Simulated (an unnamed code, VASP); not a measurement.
# BaO in two plane-wave programs

Aim: how closely do two programs agree when they are given the same cell, functional and k mesh? The cell is taken from a series of runs on this material, whose earlier steps may have relaxed, scaled, displaced or heated it; both programs get it as it stands.

Program: the unnamed code. Level of theory: plane waves, with VASP 6.6.1 beside it; PBE with D3(BJ). Results are calculated unless marked as measured.

### 1. The structure

Symmetry: Fm-3m, No. 225, cubic system. The conventional cell has a = 5.581 Å, b = 5.581 Å, c = 5.581 Å, α = 90.00°, β = 90.00°, γ = 90.00°. Ba has 6 O at 2.79 Å nearest. Nearest to O lie 6 Ba at 2.79 Å. Farther neighbours and most contacts between anions are not listed.

Structure file:

```
Ba O
1.0
     0.00000    2.79039    2.79039
     2.79039    0.00000    2.79039
     2.79039    2.79039    0.00000
Ba O
1 1
Direct
  0.00000 0.00000 0.00000
  0.50000 0.50000 0.50000
```

### 2. VASP: relaxation of cell and atoms, PBE with D3(BJ)

The relaxed volume is the usual yardstick between codes: in a stiff, nearly cubic crystal its relative difference is about their pressure difference at one cell divided by the bulk modulus.

Lines of VASP's logs that name or quote its potential files are left out.

Contents of INCAR:

```
SYSTEM = BaO
  ALGO = Normal
  EDIFF = 1E-7
  EDIFFG = -0.005
  ENCUT = 600
  GGA = PE
  IBRION = 2
  ISIF = 3
  ISMEAR = 0
  IVDW = 12
  LASPH = .True.
  LCHARG = .False.
  LREAL = .False.
  LWAVE = .False.
  NELM = 100
  NSW = 80
  PREC = Accurate
  SIGMA = 0.02
```

Contents of POSCAR:

```
BaO
1.0
    0.0000000000      2.7903917095      2.7903917095
    2.7903917095      0.0000000000      2.7903917095
    2.7903917095      2.7903917095      0.0000000000
Ba O
1 1
Direct
    0.0000000000      0.0000000000      0.0000000000
    0.5000000000      0.5000000000      0.5000000000
```

Contents of KPOINTS:

```
k-points
0
Gamma
  8 8 8
  0 0 0
```

PAW data sets: Ba_sv and O (PBE family, release 64).

Started as:

```console
$ mpirun -np 1 vasp_std > vasp.out
```

Numbers of over 12 decimals in the logs are rounded to 6 here.

Log:

```text
[banner, memory and clock lines left out]
POSCAR found type information on POSCAR BaO
 POSCAR found :  2 types and       2 ions
 LDA part: xc-table for (Slater+PW92), standard interpolation
 POSCAR, INCAR and KPOINTS ok, starting setup
 FFT: planning ... GRIDC
 FFT: planning ... GRID_SOFT
 FFT: planning ... GRID
 WAVECAR not read
 entering main loop
N       E                     dE             d eps       ncg     rms          rms(c)
DAV:   1     0.970104303736E+02    0.97010E+02   -0.87067E+03   696   0.138E+03
DAV:   2    -0.989786170182E+01   -0.10691E+03   -0.96532E+02  1076   0.240E+02
DAV:   3    -0.143500377255E+02   -0.44522E+01   -0.44174E+01   884   0.536E+01
DAV:   4    -0.144172951048E+02   -0.67257E-01   -0.67228E-01   868   0.649E+00
DAV:   5    -0.144186526980E+02   -0.13576E-02   -0.13576E-02   868   0.717E-01    0.947E+00
DAV:   6    -0.120288414635E+02    0.23898E+01   -0.13551E+01   808   0.270E+01    0.639E+00
DAV:   7    -0.118230750276E+02    0.20577E+00   -0.11197E+00   784   0.883E+00    0.212E+00
DAV:   8    -0.118020676868E+02    0.21007E-01   -0.10131E-01   792   0.359E+00    0.497E-01
DAV:   9    -0.118066981811E+02   -0.46305E-02   -0.86386E-03   984   0.856E-01    0.165E-01
DAV:  10    -0.118081292947E+02   -0.14311E-02   -0.23860E-03   776   0.458E-01    0.647E-02
DAV:  11    -0.118080174950E+02    0.11180E-03   -0.32011E-04   884   0.168E-01    0.167E-02
DAV:  12    -0.118080338631E+02   -0.16368E-04   -0.37756E-05   776   0.581E-02    0.103E-02
DAV:  13    -0.118080314678E+02    0.23954E-05   -0.15589E-05   848   0.301E-02    0.520E-03
DAV:  14    -0.118080317062E+02   -0.23847E-06   -0.14626E-06   784   0.108E-02    0.179E-03
DAV:  15    -0.118080317496E+02   -0.43333E-07   -0.78285E-08   580   0.271E-03
   1 F= -.12250942E+02 E0= -.12250942E+02  d E =-.122509E+02
       N       E                     dE             d eps       ncg     rms          rms(c)
DAV:   1    -0.118128773246E+02   -0.48456E-02   -0.20297E-01   744   0.422E+00    0.673E-01
DAV:   2    -0.118062052249E+02    0.66721E-02   -0.35910E-02   720   0.151E+00    0.221E-01
DAV:   3    -0.118045722970E+02    0.16329E-02   -0.45144E-03   800   0.610E-01    0.111E-01
DAV:   4    -0.118042220733E+02    0.35022E-03   -0.20696E-03   992   0.349E-01    0.334E-02
DAV:   5    -0.118042299530E+02   -0.78797E-05   -0.12955E-05   820   0.402E-02    0.264E-02
DAV:   6    -0.118042664827E+02   -0.36530E-04   -0.45189E-05   820   0.650E-02    0.119E-02
DAV:   7    -0.118042648373E+02    0.16454E-05   -0.42360E-06   820   0.170E-02    0.620E-03
DAV:   8    -0.118042639681E+02    0.86914E-06   -0.43786E-07   796   0.673E-03    0.843E-04
DAV:   9    -0.118042638106E+02    0.15753E-06   -0.56214E-08   384   0.199E-03    0.491E-04
DAV:  10    -0.118042638429E+02   -0.32313E-07   -0.10582E-08   368   0.100E-03
   2 F= -.12251283E+02 E0= -.12251283E+02  d E =-.340546E-03
       N       E                     dE             d eps       ncg     rms          rms(c)
DAV:   1    -0.118061642606E+02   -0.19005E-02   -0.15962E-02   740   0.118E+00    0.188E-01
DAV:   2    -0.118056410428E+02    0.52322E-03   -0.28335E-03   724   0.424E-01    0.618E-02
DAV:   3    -0.118055152514E+02    0.12579E-03   -0.35483E-04   808   0.171E-01    0.314E-02
DAV:   4    -0.118054862831E+02    0.28968E-04   -0.16387E-04  1000   0.982E-02    0.925E-03
DAV:   5    -0.118054862233E+02    0.59746E-07   -0.10050E-06   804   0.112E-02    0.720E-03
DAV:   6    -0.118054846416E+02    0.15818E-05   -0.32501E-06   824   0.175E-02    0.317E-03
DAV:   7    -0.118054849744E+02   -0.33279E-06   -0.32715E-07   740   0.469E-03    0.153E-03
DAV:   8    -0.118054852991E+02   -0.32477E-06   -0.24060E-08   360   0.173E-03    0.197E-04
DAV:   9    -0.118054853437E+02   -0.44578E-07   -0.68209E-09   360   0.717E-04
   3 F= -.12251346E+02 E0= -.12251346E+02  d E =-.403460E-03
[... lines that VASP prints between these steps are left out, but for these:]
 reached required accuracy - stopping structural energy minimisation
```

From OUTCAR (step 2):

```text
 ion  position               nearest neighbor table
   1  0.000  0.000  0.000-   2 2.79   2 2.79   2 2.79   2 2.79   2 2.79   2 2.79
   2  0.500  0.500  0.500-   1 2.79   1 2.79   1 2.79   1 2.79   1 2.79   1 2.79

----------------------------------------------------------------------------------------

  volume of cell :      43.4536

  direct lattice vectors                    reciprocal lattice vectors
     0.000000000  2.790391710  2.790391710    -0.179186312  0.179186312  0.179186312
     2.790391710  0.000000000  2.790391710     0.179186312 -0.179186312  0.179186312
     2.790391710  2.790391710  0.000000000     0.179186312  0.179186312 -0.179186312

 Following reciprocal coordinates:
            Coordinates               Weight
  0.000000  0.000000  0.000000      1.000000
  0.125000  0.000000  0.000000      8.000000
  0.250000  0.000000  0.000000      8.000000
  0.375000  0.000000  0.000000      8.000000
  0.500000  0.000000  0.000000      4.000000
  0.125000  0.125000  0.000000      6.000000
  0.250000  0.125000  0.000000     24.000000
  0.375000  0.125000  0.000000     24.000000
  0.500000  0.125000  0.000000     24.000000
 -0.375000  0.125000  0.000000     24.000000
 -0.250000  0.125000  0.000000     24.000000
 -0.125000  0.125000  0.000000     12.000000
  0.250000  0.250000  0.000000      6.000000
  0.375000  0.250000  0.000000     24.000000
  0.500000  0.250000  0.000000     24.000000
 -0.375000  0.250000  0.000000     24.000000
 -0.250000  0.250000  0.000000     12.000000
  0.375000  0.375000  0.000000      6.000000
[...]
2     -13.8209      2.00000
      3      -9.0494      2.00000
      4      -8.9254      2.00000
      5      -8.8760      2.00000
      6       0.1226      2.00000
      7       0.5449      2.00000
      8       0.5493      2.00000
      9       6.5413      0.00000
     10       8.0065      0.00000
     11       9.0944      0.00000
     12       9.9585      0.00000

 k-point    10 :      -0.3750    0.1250    0.0000
  band No.  band energies     occupation
      1     -23.9102      2.00000
      2     -13.8003      2.00000
      3      -9.1019      2.00000
      4      -8.8748      2.00000
      5      -8.8105      2.00000
      6       0.0556      2.00000
      7       0.4213      2.00000
      8       0.8005      2.00000
      9       6.5974      0.00000
     10       8.0299      0.00000
     11       8.6340      0.00000
     12       9.6256      0.00000

 k-point    11 :      -0.2500    0.1250    0.0000
  band No.  band energies     occupation
      1     -23.9795      2.00000
      2     -13.6390      2.00000
      3      -9.0316      2.00000
      4      -8.7936      2.00000
      5      -8.7334      2.00000
      6       0.2498      2.00000
      7       0.5504      2.00000
      8       1.1754      2.00000
      9       6.1892      0.00000
     10       7.5510      0.00000
     11       7.6915      0.00000
     12       8.6068      0.00000

 k-point    12 :      -0.1250    0.1250    0.0000
  band No.  band energies     occupation
      1     -24.0634      2.00000
      2     -13.4352      2.00000
      3      -8.8704      2.00000
      4      -8.7288      2.00000
      5      -8.6904      2.00000
      6       0.6682      2.00000
      7       0.8870      2.00000
      8       1.3982      2.00000
      9       6.0766      0.00000
     10       6.5459      0.00000
     11       6.9602      0.00000
     12       7.6442      0.00000

 [... further k-points ...]

------------------------ aborting loop because EDIFF is reached ----------------------------------------

 Edisp (eV)   -0.44586

 E8    (eV) :    -0.2305

  FORCE on cell =-STRESS in cart. coord.  units (eV):
  Direction    XX          YY          ZZ          XY          YZ          ZX
  --------------------------------------------------------------------------------------
  augment    -2.30985    -2.30985    -2.30985    -0.00002    -0.00002    -0.00002
  -------------------------------------------------------------------------------------
  Total       0.00058     0.00058     0.00058     0.00000     0.00000    -0.00000
  in kB       0.02148     0.02148     0.02148     0.00000     0.00000    -0.00000
  external pressure =        0.02 kB  Pullay stress =        0.00 kB

 VOLUME and BASIS-vectors are now :
 -----------------------------------------------------------------------------
  energy-cutoff  :      600.00
  volume of cell :       43.17
      direct lattice vectors                 reciprocal lattice vectors
     0.000000000  2.784387736  2.784387736    -0.179572691  0.179572691  0.179572691
     2.784387736 -0.000000000  2.784387736     0.179572691 -0.179572691  0.179572691
     2.784387736  2.784387736  0.000000000     0.179572691  0.179572691 -0.179572691

 POSITION                                       TOTAL-FORCE (eV/Angst)
 -----------------------------------------------------------------------------------
      0.00000      0.00000      0.00000        -0.000000     -0.000000     -0.000000
      2.78439      2.78439      2.78439         0.000000      0.000000      0.000000
 -----------------------------------------------------------------------------------
    total drift:                                0.000000     -0.000000      0.000000

  FREE ENERGIE OF THE ION-ELECTRON SYSTEM (eV)
  ---------------------------------------------------
  free  energy   TOTEN  =       -12.2513458724 eV

  energy  without entropy=      -12.2513458724  energy(sigma->0) =      -12.25134587

 reached required accuracy - stopping structural energy minimisation

[... 12 further parts left out ...]
```

CONTCAR:

```
BaO
   1.00000000000000
     0.0000000000000000    2.7843877364709551    2.7843877364709551
     2.7843877364709551   -0.0000000000000000    2.7843877364709551
     2.7843877364709551    2.7843877364709551    0.0000000000000000
  Ba              O
     1     1
Direct
     0.0000000000000000    0.0000000000000000    0.0000000000000000
     0.5000000000000000    0.5000000000000000    0.5000000000000000
```

### 3. The unnamed code: relaxation of cell and atoms, PBE with D3(BJ)

The unnamed code runs on its default PAW (the set named soft_2) files.

The same cell, functional, mesh and smearing now go to the unnamed code, which takes its cutoff from its data sets.

Contents of input.yaml:

```yaml
crystal:
  lattice:
    - [0.0, 2.7903917095, 2.7903917095]
    - [2.7903917095, 0.0, 2.7903917095]
    - [2.7903917095, 2.7903917095, 0.0]
  atoms:
    - { symbol: Ba, position: [0.0, 0.0, 0.0] }
    - { symbol: O, position: [0.5, 0.5, 0.5] }
kpoints:
  mp_grid: { grid: [8, 8, 8] }
hamiltonian:
  xc: pbe
  dispersion: d3bj
scf:
  occupations: { method: gaussian, width: 0.02 }
output:
  forces: true
  stress: true
  eigenvalues: true
relax:
  adjacent_minimum: "off"
  f_tol: 0.005
  max_steps: 60
  cell: { stress_tol: 0.03 }
```

Started as:

```console
$ dft run input.yaml --threads 4 --pin off --max-ram 8192MiB --backend cpu --events-out ev --progress --plain --runs-dir out
```

Log:

```text
Engine: dft, aarch64-unknown-linux-gnu
Pseudopotentials: kind: paw
Pseudopotential: Ba, paw, valence charge 10, recommended cutoff 420 eV (normal), Ba.paw
Pseudopotential: O, paw, valence charge 6, recommended cutoff 420 eV (normal), O.paw
Functional definition: PBE
  parameter kappa = 0.804
  parameter beta = 0.066725
  exchange = pbe_x(kappa = kappa, mu = beta*pi^2/3)
  correlation = pbe_c(beta = beta)
Crystal: 2 atoms, lattice volume = 43.454 Å³
Basis set: ecut = 420 eV, 869 PW (Γ), exchange–correlation on 54×54×54 points (8 copies of the dense FFT grid, shifted against one another)
Bands: 12, of which v1, the nominal top of the filled ones, is band 8 counted from 1 (7 counted from 0)
Symmetry: 48 space group operations
Space group: Fm-3m (ITA 225), of the structure as read, at distance tolerance 3.5e-5 Å
k-points: 29 of 512
Non-local potential: Ba, projectors of the file, l = 0: 3, l = 1: 2, l = 2: 2, l = 3: 2
Non-local potential: O, projectors of the file, l = 0: 2, l = 1: 2, l = 2: 1
PAW form: soft (Blöchl's): semilocal exchange-correlation on the pseudo side does not see the compensation charge
PAW one-centre angular grid: Ba, 194 points (default); XC on 64 Gauss nodes
PAW one-centre angular grid: O, 110 points (default); XC on 64 Gauss nodes
Initial density: superposition of atomic densities (neutral atoms: chi_scale 0, normalization atom), corrected by the library's trained network
Initial wavefunctions: pseudopotential atomic-orbital guess
Functional: x = pbe(κ = 0.804, μ = 0.219515), c = pbe(β = 0.066725)
SCF iter   1: F=—  HF=-6519.988869 eV  |F-HF|=—  |Δ(HF+E_count)|=         —  Δρ=7.27e-4  dr2=1.29e-4  ethr=1.77e-3  ⟨swp⟩=8.7  Hψ=2871  notcnv=0
preconditioner: auto → none  [insulator: Δε(μ)=2.095 eV  Ē_g=13.197 eV  σ=0.020 eV  W_gap=1.00  n_scr=14 (ndim 8)  ℏωp=21.1 eV  f_vac=0.000  D(μ)=0.00/eV (n_scr^D=0)  ε∞_Penn≈3.6]
SCF iter   2: F=—  HF=-6519.989324 eV  |F-HF|=—  |Δ(HF+E_count)|=   4.55e-4  Δρ=1.25e-3  dr2=7.88e-4  ethr=8.04e-7  ⟨swp⟩=2.1  Hψ=891  notcnv=0
SCF iter   3: F=—  HF=-6519.989275 eV  |F-HF|=—  |Δ(HF+E_count)|=   4.90e-5  Δρ=8.19e-4  dr2=3.54e-4  ethr=8.04e-7  ⟨swp⟩=2.0  Hψ=418  notcnv=0
SCF iter   4: F=—  HF=-6519.989256 eV  |F-HF|=—  |Δ(HF+E_count)|=   1.88e-5  Δρ=1.77e-4  dr2=1.25e-5  ethr=8.04e-7  ⟨swp⟩=2.0  Hψ=435  notcnv=0
SCF iter   5: F=—  HF=-6519.989301 eV  |F-HF|=—  |Δ(HF+E_count)|=   4.54e-5  Δρ=3.94e-4  dr2=7.82e-5  ethr=7.78e-8  ⟨swp⟩=2.2  Hψ=574  notcnv=0
SCF iter   6: F=—  HF=-6519.989289 eV  |F-HF|=—  |Δ(HF+E_count)|=   1.27e-5  Δρ=1.72e-4  dr2=1.50e-5  ethr=7.78e-8  ⟨swp⟩=2.0  Hψ=435  notcnv=0
SCF iter   7: F=—  HF=-6519.989286 eV  |F-HF|=—  |Δ(HF+E_count)|=   2.56e-6  Δρ=6.72e-5  dr2=2.27e-6  ethr=7.78e-8  ⟨swp⟩=1.8  Hψ=391  notcnv=0
SCF iter   8: F=-6519.989286 eV  HF=-6519.989286 eV  |F-HF|=4.44e-8  |Δ(HF+E_count)|=   4.19e-7  Δρ=1.01e-5  dr2=5.22e-8  ethr=6.25e-10  ⟨swp⟩=3.3  Hψ=1384  notcnv=0
SCF 1 converged in 8 iterations: F = -6519.989286 eV  dr2 = 5.22e-8
  greatest PAW one-centre occupation: 0.955 electrons in one spin orbital (limit 2), on the Ba atom at site 0 (counted from 0), in its partial waves of l = 0
relax step   1: F+E_penalty+E_count = -6519.98928569 eV  Δ(F+E_penalty+E_count) = +0.000e0 eV  max|allowed force component| = 1.103e-29 eV/Å  Δτ_max = 0.0000 Å  P = -1.942 GPa  Ω = 43.454 Å³  (8 SCF iters, dr2 threshold 1.00e-7 eV, accepted)
[...]
relax step   5: F+E_penalty+E_count = -6519.99683069 eV  Δ(F+E_penalty+E_count) = +1.710e-3 eV  max|allowed force component| = 8.332e-30 eV/Å  Δτ_max = 0.0000 Å  P = -0.084 GPa  Ω = 42.292 Å³  stress off target by 8.40e-2 GPa  SCF on the basis re-selected at this cell (its energy is not comparable with the rows above)  (6 SCF iters)
[...]
relax step   6: F+E_penalty+E_count = -6519.99692311 eV  Δ(F+E_penalty+E_count) = -9.242e-5 eV  max|allowed force component| = 2.603e-29 eV/Å  Δτ_max = 0.0000 Å  P = -0.003 GPa  Ω = 42.247 Å³  energy of the carried Pulay correction = +8.001e-5 eV  (6 SCF iters, dr2 threshold 1.76e-8 eV, accepted)
[...]
relax step   7: F+E_penalty+E_count = -6519.99688565 eV  Δ(F+E_penalty+E_count) = +3.746e-5 eV  max|allowed force component| = 5.654e-29 eV/Å  Δτ_max = 0.0000 Å  P = -0.005 GPa  Ω = 42.247 Å³  stress off target by 4.82e-3 GPa  SCF on the basis re-selected at this cell (its energy is not comparable with the rows above)  (6 SCF iters)
basis re-selected at this cell: Δ(F+E_penalty+E_count) = +3.746e-5 eV, ΔP = -0.002 GPa vs the last step (what re-selecting the basis moved, of the pressure what is left beyond the Pulay correction that the steps carried, after the strain that the cell walked since its last selection, with what the two solves' SCF thresholds leave and, on support functions, any second-order correction that the steps lacked; it is no m [...]
SCF converged after 6 iterations
Free energy (F): -6519.996886 eV
Harris-Foulkes:  -6519.996886 eV  (|F-HF|=1.82e-12)
Internal energy: -6519.996886 eV  (E = F + TS)
E sigma→0 (E₀):  -6519.996886 eV
Fermi energy:    9.676360 eV
--- Per-component energies (eV) ---
  E_band       = -13.613417
  E_kinetic    = 345.220179
  E_local      = -559.618434  (includes V_loc(G=0)·N_el)
  E_nonlocal   = 105.059316
  E_hartree    = 199.626885
  E_xc         = -244.073592
  E_vxc        = -232.649551  (∫ρ·V_xc dr)
  E_paw        = -5383.435234  (= ΣΔE_a)
  E_vpaw       = -70.881069  (= ΣTr[D̂ρ^β])
  E_aug_tail   = 0.002377  (compensation charges beyond the density's cutoff)
  E_ewald      = -982.322246
  E_disp       = -0.456136  (pairwise vdW)
  E_smearing   = -0.000000  (= −TS)
  E_closure    = 0.000000  (closes the sum)
  Σ components = -6519.996886   (vs F -6519.996886, Δ=0.00e0)
--- Forces (eV/Å), atoms counted from 1 ---
  atom   1  Ba    -0.00000000     0.00000000     0.00000000
  atom   2  O      0.00000000    -0.00000000    -0.00000000
  max |Σ_I F_I| component: 1.06e-28 eV/Å
--- Stress (GPa, compression-positive) ---
       -0.004822      -0.000000      -0.000000
       -0.000000      -0.004822      -0.000000
       -0.000000      -0.000000      -0.004822
  P = ⅓ Tr σ = -0.0048 GPa (-0.048 kbar)
--- Band table (eV; the first three rows and the last of 29) ---
  k-point 0: bands = [... 4 lower, -1.6566, 8.1971, 8.1971, 8.1971, 12.2860, 13.4071, 13.4071, 13.4071]
  k-point 1: bands = [... 4 lower, -1.6749, 7.8895, 8.0183, 8.0183, 12.9039, 13.2123, 13.6701, 13.6701]
  k-point 2: bands = [... 4 lower, -1.7181, 7.3090, 7.6324, 7.6324, 13.0493, 14.3931, 14.3931, 14.4756]
  k-point 28: bands = [... 4 lower, -1.7327, 7.2910, 8.4436, 8.4436, 13.1961, 13.1961, 15.5792, 17.9858]
--- Relaxed structure (5 steps of the walk, 4 accepted, 2 SCFs on fresh bases) ---
  F+E_penalty+E_count = -6519.99688565 eV   max|allowed force component| = 5.654e-29 eV/Å   (the final SCF, on the basis selected at the relaxed cell)
  cell:  # Å, volume = 42.2466 Å³
    - [0, 2.764313, 2.764313]
    - [2.764313, 0, 2.764313]
    - [2.764313, 2.764313, 0]
  atoms:
    - { symbol: Ba, position: [0, 0, 0] }
    - { symbol: O, position: [0.500000, 0.500000, 0.500000] }
```

It took 3.1 s on 4 threads of Arm Neoverse V1, shared host; peak memory 0.32 GiB.

### 4. Side by side

Known differences besides the potentials themselves: the cutoff is 420 eV in the unnamed code and 600 eV in VASP; the unnamed code adds a Pulay correction to the stress that steers its cell, VASP none. Total energies have different zeros and are not compared.

Both answers:

```
                                         quantity  unnamed  VASP  difference
                                      volume (Å³)   42.25  43.17     -2.15 %
edge a after relaxation, in the typed setting (Å)   3.909  3.938     -0.72 %
```

### 5. Outcome

| Quantity | Value |
| --- | --- |
| difference in volume (relaxation of cell and atoms, PBE with D3(BJ)) | -2.1 % |

What this shows: The difference in volume is -2.1 % (relaxation of cell and atoms, PBE with D3(BJ)), beyond the 1.2 % picked in this series as the mark of a large difference, as far as the stopping tolerances let one tell. What causes the difference of the relaxation of cell and atoms, PBE with D3(BJ) pair stays open here. How closely two codes agree says nothing of how well the functional describes the real material.

[Lines on the potential files, build, host, timing and source positions are cut from VASP's logs without a mark.]

[Logs are printed without paths, hosts, clocks, repeated set-up lines and the standing remarks that a program may print on its own settings, such as how far it seeks lower states.]

[Hosts, paths, dates, database ids (printed as entryN), source tags and the programs' standing remarks are cut or masked in the printed files.]

[VASP runs that did not converge can be left out without a line of their own.]
